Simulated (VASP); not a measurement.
A run of VASP 6.6.1:

File INCAR:

```
SYSTEM = LaTe
  PREC = Accurate
  ENCUT = 600
  EDIFF = 1E-6
  ISMEAR = -1
  SIGMA = 0.05
  LREAL = .False.
  LASPH = .True.
  NELM = 80
  ALGO = Normal
  ISIF = 3
  LWAVE = .False.
  LCHARG = .False.
  GGA = PE
  IBRION = 2
  NSW = 60
  EDIFFG = -0.005
```

Contents of KPOINTS:

```
Automatic mesh
0
Gamma
  7 7 7
  0 0 0
```

Contents of POSCAR:

```
LaTe
1.0
    0.0000000000      3.2180000000      3.2180000000
    3.2180000000      0.0000000000      3.2180000000
    3.2180000000      3.2180000000      0.0000000000
La Te
1 1
Direct
    0.0000000000      0.0000000000      0.0000000000
    0.5000000000      0.5000000000      0.5000000000
```

Potentials or basis: VASP PAW PBE potentials, release 54 (La, Te).

Run with:

```bash
$ cat potpaw_PBE.54/La/POTCAR potpaw_PBE.54/Te/POTCAR > POTCAR
$ mpirun -np 1 vasp_std > vasp.out
```

Hardware: 1 thread of Intel(R) Xeon(R) Platinum 8375C CPU @ 2.90GHz (Ice Lake), on a shared host.

Task: How long does it take, and how much memory?

Result: Wall time 91 s on 1 thread of Intel(R) Xeon(R) Platinum 8375C CPU @ 2.90GHz (Ice Lake) (shared host), peak memory 0.22 GiB. Counts: scf iterations 29, k points 20, ion steps 3.
